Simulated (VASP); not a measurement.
# Nb3Sb (Pm-3n) in VASP: single point with r2SCAN

Aim: the single point of Nb3Sb with r2SCAN.

Everything below comes from runs of VASP 6.6.1. Logs are shortened: lines on timing, memory, paths and dates and some standing lists are left out, and cuts for length are marked.

## Step 1: The cell of the first run

Symmetry: Pm-3n, No. 223, cubic system. The conventional cell has a = 5.234 Å, b = 5.234 Å, c = 5.234 Å, α = 90.00°, β = 90.00°, γ = 90.00°. Nb (site symmetry -4m2) has 10 Nb at 2.62 to 3.21 Å and 4 Sb at 2.93 Å within 3.5 Å. Sb (site symmetry m-3) has 12 Nb at 2.93 Å within 3.9 Å.

## Step 2: Single point, r2SCAN

Contents of POSCAR:

```
Nb3Sb
1.0
    5.2344388300      0.0000000000      0.0000000000
    0.0000000000      5.2344388300      0.0000000000
    0.0000000000      0.0000000000      5.2344388300
Nb Sb
6 2
Direct
    0.2500000000      0.0000000000      0.5000000000
    0.5000000000      0.7500000000      0.0000000000
    0.7500000000      0.0000000000      0.5000000000
    0.5000000000      0.2500000000      0.0000000000
    0.0000000000      0.5000000000      0.7500000000
    0.0000000000      0.5000000000      0.2500000000
    0.0000000000      0.0000000000      0.0000000000
    0.5000000000      0.5000000000      0.5000000000
```

Contents of INCAR.step1:

```
PREC     = Accurate       # precision mode
ENCUT    = 520            # plane-wave cutoff, eV
ISMEAR   = 0              # smearing method
SIGMA    = 0.0114         # smearing width, eV
LREAL    = F              # projectors in reciprocal space
LASPH    = T              # aspherical terms in the spheres
NELM     = 100            # most SCF steps
NBANDS   = 54             # bands
GGA      = PE             # functional
ALGO     = Normal         # electronic algorithm
EDIFF    = 1E-4           # SCF threshold, eV
LWAVE    = T              # write WAVECAR
LCHARG   = F              # write CHGCAR
```

Contents of INCAR.step2:

```
PREC     = Accurate       # precision mode
ENCUT    = 520            # plane-wave cutoff, eV
EDIFF    = 1E-6           # SCF threshold, eV
ISMEAR   = 0              # smearing method
SIGMA    = 0.0114         # smearing width, eV
LREAL    = F              # projectors in reciprocal space
LASPH    = T              # aspherical terms in the spheres
NELM     = 100            # most SCF steps
ALGO     = Normal         # electronic algorithm
ISIF     = 2              # what is computed and relaxed
LWAVE    = F              # write WAVECAR
LCHARG   = T              # write CHGCAR
METAGGA  = R2SCAN         # meta-GGA
LMIXTAU  = T            
LELF     = T              # ELF
LVHAR    = T            
NBANDS   = 54             # bands
ISTART   = 1
```

Contents of KPOINTS:

```
Automatic mesh
0
Gamma
  5 5 5
```

Potentials or basis: VASP PAW PBE potentials, release 64 (Nb_sv, Sb).

The run is started by

```console
$ cat potpaw_PBE.64/Nb_sv/POTCAR potpaw_PBE.64/Sb/POTCAR > POTCAR
$ cp INCAR.step1 INCAR
$ mpirun -np 1 vasp_std > vasp.out
$ cp INCAR.step2 INCAR
$ mpirun -np 1 vasp_std > vasp.out
```

OUTCAR:

```text
PREC = Accurate
   ENCUT = 520
   EDIFF = 1E-6
   ISMEAR = 0
   LREAL = F
   LASPH = T
   NELM = 100
   ISIF = 2
   METAGGA = R2SCAN
   ISTART = 1

 ion  position               nearest neighbor table
   1  0.250  0.000  0.500-   3 2.62   3 2.62   8 2.93   7 2.93   8 2.93   7 2.93
   2  0.500  0.750  0.000-   4 2.62   4 2.62   8 2.93   8 2.93   7 2.93   7 2.93
   3  0.750  0.000  0.500-   1 2.62   1 2.62   8 2.93   7 2.93   8 2.93   7 2.93
   4  0.500  0.250  0.000-   2 2.62   2 2.62   8 2.93   8 2.93   7 2.93   7 2.93
   5  0.000  0.500  0.750-   6 2.62   6 2.62   8 2.93   7 2.93   7 2.93   8 2.93
   6  0.000  0.500  0.250-   5 2.62   5 2.62   8 2.93   7 2.93   7 2.93   8 2.93
   7  0.000  0.000  0.000-   1 2.93   2 2.93   3 2.93   4 2.93   5 2.93   6 2.93   1 2.93   3 2.93
                             5 2.93   6 2.93   2 2.93   4 2.93
   8  0.500  0.500  0.500-   1 2.93   2 2.93   3 2.93   4 2.93   5 2.93   6 2.93   2 2.93   4 2.93
                             1 2.93   3 2.93   5 2.93   6 2.93

  LATTYP: Found a simple cubic cell.
 ALAT       =     5.2344388300

  Lattice vectors:

 A1 = (   5.2344388300,   0.0000000000,   0.0000000000)
 A2 = (   0.0000000000,   5.2344388300,   0.0000000000)
 A3 = (   0.0000000000,   0.0000000000,   5.2344388300)

Analysis of symmetry for initial positions (statically):
=====================================================================
 Subroutine PRICEL returns:
 Original cell was already a primitive cell.

 Routine SETGRP: Setting up the symmetry group for a
 simple cubic supercell.

 Subroutine GETGRP returns: Found 48 space group operations
 (whereof 24 operations were pure point group operations)
 out of a pool of 48 trial point group operations.

The static configuration has the point symmetry T_h .
 The point group associated with its full space group is O_h .

Analysis of symmetry for dynamics (positions and initial velocities):
=====================================================================
 Subroutine PRICEL returns:
 Original cell was already a primitive cell.

 Routine SETGRP: Setting up the symmetry group for a
 simple cubic supercell.

 Subroutine GETGRP returns: Found 48 space group operations
 (whereof 24 operations were pure point group operations)
 out of a pool of 48 trial point group operations.

The dynamic configuration has the point symmetry T_h .
 The point group associated with its full space group is O_h .

 Subroutine INISYM returns: Found 48 space group operations
 (whereof 24 operations are pure point group operations),
 and found     1 'primitive' translations

----------------------------------------------------------------------------------------

                                     Primitive cell

  volume of cell :     143.4202

  direct lattice vectors                    reciprocal lattice vectors
     5.234438830  0.000000000  0.000000000     0.191042446  0.000000000  0.000000000
     0.000000000  5.234438830  0.000000000     0.000000000  0.191042446  0.000000000
     0.000000000  0.000000000  5.234438830     0.000000000  0.000000000  0.191042446

  length of vectors
     5.234438830  5.234438830  5.234438830     0.191042446  0.191042446  0.191042446

  position of ions in fractional coordinates (direct lattice)
     0.250000000  0.000000000  0.500000000
     0.500000000  0.750000000  0.000000000
     0.750000000  0.000000000  0.500000000
     0.500000000  0.250000000  0.000000000
     0.000000000  0.500000000  0.750000000
     0.000000000  0.500000000  0.250000000
     0.000000000  0.000000000  0.000000000
     0.500000000  0.500000000  0.500000000

  ion indices of the primitive-cell ions
   primitive index   ion index
                 1           1
                 2           2
                 3           3
                 4           4
                 5           5
                 6           6
                 7           7
                 8           8

----------------------------------------------------------------------------------------

 KPOINTS: Automatic mesh

Automatic generation of k-mesh.
 Grid dimensions read from file:
 generate k-points for:    5    5    5

 Generating k-lattice:

  Cartesian coordinates                     Fractional coordinates (reciprocal lattice)
     0.038208489  0.000000000  0.000000000     0.200000000  0.000000000  0.000000000
     0.000000000  0.038208489  0.000000000     0.000000000  0.200000000  0.000000000
     0.000000000  0.000000000  0.038208489     0.000000000  0.000000000  0.200000000

  Length of vectors
     0.038208489  0.038208489  0.038208489

  Shift w.r.t. Gamma in fractional coordinates (k-lattice)
     0.000000000  0.000000000  0.000000000

 Subroutine IBZKPT returns following result:
 ===========================================

 Found     10 irreducible k-points:

 Following reciprocal coordinates:
            Coordinates               Weight
  0.000000  0.000000  0.000000      1.000000
  0.200000  0.000000  0.000000      6.000000
  0.400000  0.000000  0.000000      6.000000
  0.200000  0.200000  0.000000     12.000000
  0.400000  0.200000  0.000000     24.000000
  0.400000  0.400000  0.000000     12.000000
  0.200000  0.200000  0.200000      8.000000
  0.400000  0.200000  0.200000     24.000000
  0.400000  0.400000  0.200000     24.000000
  0.400000  0.400000  0.400000      8.000000
   k-points           NKPTS =     10   k-points in BZ     NKDIM =     10   number of bands    NBANDS=     54
   number of dos      NEDOS =    301   number of ions     NIONS =      8
   total plane-waves  NPLWV =  64000
   dimension x,y,z NGX =    40 NGY =   40 NGZ =   40
   dimension x,y,z NGXF=    80 NGYF=   80 NGZF=   80
   ions per type =               6   2
   NGX,Y,Z   is equivalent  to a cutoff of  12.70, 12.70, 12.70 a.u.
   NGXF,Y,Z  is equivalent  to a cutoff of  25.41, 25.41, 25.41 a.u.
 SYSTEM =  unknown system
   PREC   = accura    normal or accurate (medium, high low for compatibility)
   ISTART =      1    job   : 0-new  1-cont  2-samecut
   ICHARG =      0    charge: 1-file 2-atom 10-const
   ISPIN  =      1    spin polarized calculation?
   LNONCOLLINEAR =      F non collinear calculations
   LSORBIT =      F    spin-orbit coupling
   LASPH  =      T    aspherical Exc in radial PAW
   ENCUT  =  520.0 eV  38.22 Ry    6.18 a.u.   9.73  9.73  9.73*2*pi/ulx,y,z
   NELM   =    100;   NELMIN=  2; NELMDL=  0     # of ELM steps
   EDIFF  = 0.1E-05   stopping-criterion for ELM
   LREAL  =      F    real-space projection
   EDIFFG = 0.1E-04   stopping-criterion for IOM
   NSW    =      0    number of steps for IOM
   IBRION =     -1    ionic relax: 0-MD 1-quasi-New 2-CG
   NFREE  =      0    steps in history (QN), initial steepest desc. (CG)
   ISIF   =      2    stress and relaxation
   ISYM   =      2    0-nonsym 1-usesym 2-fastsym
   POTIM  = 0.5000    time-step for ionic-motion
   TEBEG  =    0.0;   TEEND  =   0.0 temperature during run
   PSTRESS=    0.0 pullay stress
   NELECT =      88.0000    total number of electrons
   NUPDOWN=      -1.0000    fix difference up-down
   EMIN   =  10.00;   EMAX   =-10.00  energy-range for DOS
   EFERMI =   0.00;   METHOD = LEGACY
   ISMEAR =     0;   SIGMA  =   0.01  broadening in eV -4-tet -1-fermi 0-gaus
   EFERMI_NEDOS =   21; number of points for ismear=-14 and -15
   IALGO  =     38    algorithm
   IMIX   =      4    mixing-type and parameters
     AMIX     =   0.40;   BMIX     =  1.00
     AMIX_MAG =   1.60;   BMIX_MAG =  1.00
  volume/ion in A,a.u.               =      17.93       120.98
  Fermi-wavevector in a.u.,A,eV,Ry     =   1.391123  2.628842 26.330318  1.935224
  Thomas-Fermi vector in A             =   2.514992
   LORBIT       =      0    0 simple, 1 ext, 2 COOP (PROOUT), +10 PAW based schemes
   METAGGA = R2SCAN    functional components
   LHFCALC =     F    Hartree Fock is set to
   AEXX    =    0.0000 exact exchange contribution
   IVDW    =     0    specifies the selected vdW correction
   LEPSILON=     F    determine dielectric tensor
   LRPA    =     F    only Hartree local field effects (RPA)
 non-spin polarized calculation
 Gauss-broadening in eV      SIGMA  =   0.01
  energy-cutoff  :      520.00
  volume of cell :      143.42
 maximum number of plane-waves:      3887
 NGX is ok and might be reduce to    40
   NGX = 19   NGY = 19   NGZ = 19

 number of electron      88.0000019 magnetization

 Free energy of the ion-electron system (eV)
  ---------------------------------------------------
  ext. energy  EPLUGINS =         0.00000000
  ---------------------------------------------------
  free energy    TOTEN  =      -203.26533346 eV

  energy without entropy =     -203.26446217  energy(sigma->0) =     -203.26489781

 E-fermi :  12.1276     XC(G=0): -13.4346

 val. band max:       12.1188301296   @ k =   0.4000   0.4000   0.2000
 cond. band min:      12.2148131436   @ k =   0.4000   0.4000   0.0000
 fundamental gap:      0.0959830140
 Fermi energy:        12.1276203663

 k-point     1 :       0.0000    0.0000    0.0000
  band No.  band energies     occupation
      1     -44.2517      2.00000
      2     -44.1582      2.00000
      3     -44.1582      2.00000
      4     -43.8929      2.00000
      5     -43.8929      2.00000
      6     -43.8929      2.00000
[... 46 lines left out ...]
     53      16.1860      0.00000
     54      16.1905      0.00000

 k-point     2 :       0.2000    0.0000    0.0000
  band No.  band energies     occupation
      1     -44.2378      2.00000
      2     -44.1650      2.00000
      3     -44.1387      2.00000
      4     -43.9213      2.00000
      5     -43.8929      2.00000
      6     -43.8929      2.00000
[... 46 lines left out ...]
     53      15.7372      0.00000
     54      15.7492      0.00000
[... 397 lines left out ...]
     53      15.0126      0.00000
     54      15.3027      0.00000

 k-point    10 :       0.4000    0.4000    0.4000
  band No.  band energies     occupation
      1     -44.1020      2.00000
      2     -44.0837      2.00000
      3     -44.0837      2.00000
      4     -44.0002      2.00000
      5     -44.0002      2.00000
      6     -43.9908      2.00000
[... 46 lines left out ...]
     53      14.9921      0.00000
     54      15.2265      0.00000

------------------------ aborting loop because EDIFF is reached ----------------------------------------

  FORCE on cell =-STRESS in cart. coord.  units (eV):
  Direction    XX          YY          ZZ          XY          YZ          ZX
  --------------------------------------------------------------------------------------
  -------------------------------------------------------------------------------------
  Total        4.5227690      4.5227690      4.5227690     -0.0000000      0.0000000      0.0000000
  in kB       50.5247994     50.5247994     50.5247994     -0.0000000      0.0000000      0.0000000
  external PRESSURE =      50.5247994 kB  Pullay stress =       0.0000000 kB

 VOLUME and BASIS-vectors are now :
 -----------------------------------------------------------------------------
  energy-cutoff  :      520.00
  volume of cell :      143.42
      direct lattice vectors                 reciprocal lattice vectors
     5.234438830  0.000000000  0.000000000     0.191042446  0.000000000  0.000000000
     0.000000000  5.234438830  0.000000000     0.000000000  0.191042446  0.000000000
     0.000000000  0.000000000  5.234438830     0.000000000  0.000000000  0.191042446

 POSITION                                       TOTAL-FORCE (eV/Angst)
 -----------------------------------------------------------------------------------
      1.30861      0.00000      2.61722        -0.000000      0.000000      0.000000
      2.61722      3.92583      0.00000         0.000000     -0.000000      0.000000
      3.92583      0.00000      2.61722         0.000000      0.000000     -0.000000
      2.61722      1.30861      0.00000        -0.000000      0.000000     -0.000000
      0.00000      2.61722      3.92583        -0.000000     -0.000000      0.000000
      0.00000      2.61722      1.30861         0.000000     -0.000000     -0.000000
      0.00000      0.00000      0.00000         0.000000      0.000000      0.000000
      2.61722      2.61722      2.61722         0.000000      0.000000      0.000000
 -----------------------------------------------------------------------------------
    total drift:                                0.000000     -0.000000      0.000000

  FREE ENERGIE OF THE ION-ELECTRON SYSTEM (eV)
  ---------------------------------------------------
  free  energy   TOTEN  =      -203.2653334596 eV

  energy  without entropy=     -203.2644621678  energy(sigma->0) =     -203.26489781
```

It took 4.4 min on 1 thread of AMD EPYC 7R13 (Zen 3), shared host; peak memory 0.25 GiB.

What came out:

* Free energy: -203.2653 eV
* Pressure: 5.1 GPa
* Band gap on the k mesh: zero (bands 44 and 45 overlap by 0.10 eV)

Levels at points of the mesh, in eV from the Fermi level:
```csv
k point,band 40,band 41,band 42,band 43,band 44,band 45,band 46,band 47,band 48,band 49
"(0.00, 0.00, 0.00)",-0.95,-0.95,-0.95,-0.21,-0.21,1.28,2.56,2.56,2.56,3.51
```

Caveat: the cell stands under pressure; the PAW data sets were made with another functional, which shifts forces and pressure a little; spin-orbit coupling is left out, which moves the levels of the heavy elements.

The gap in the log of VASP goes by the Fermi energy; the results here count the filled bands.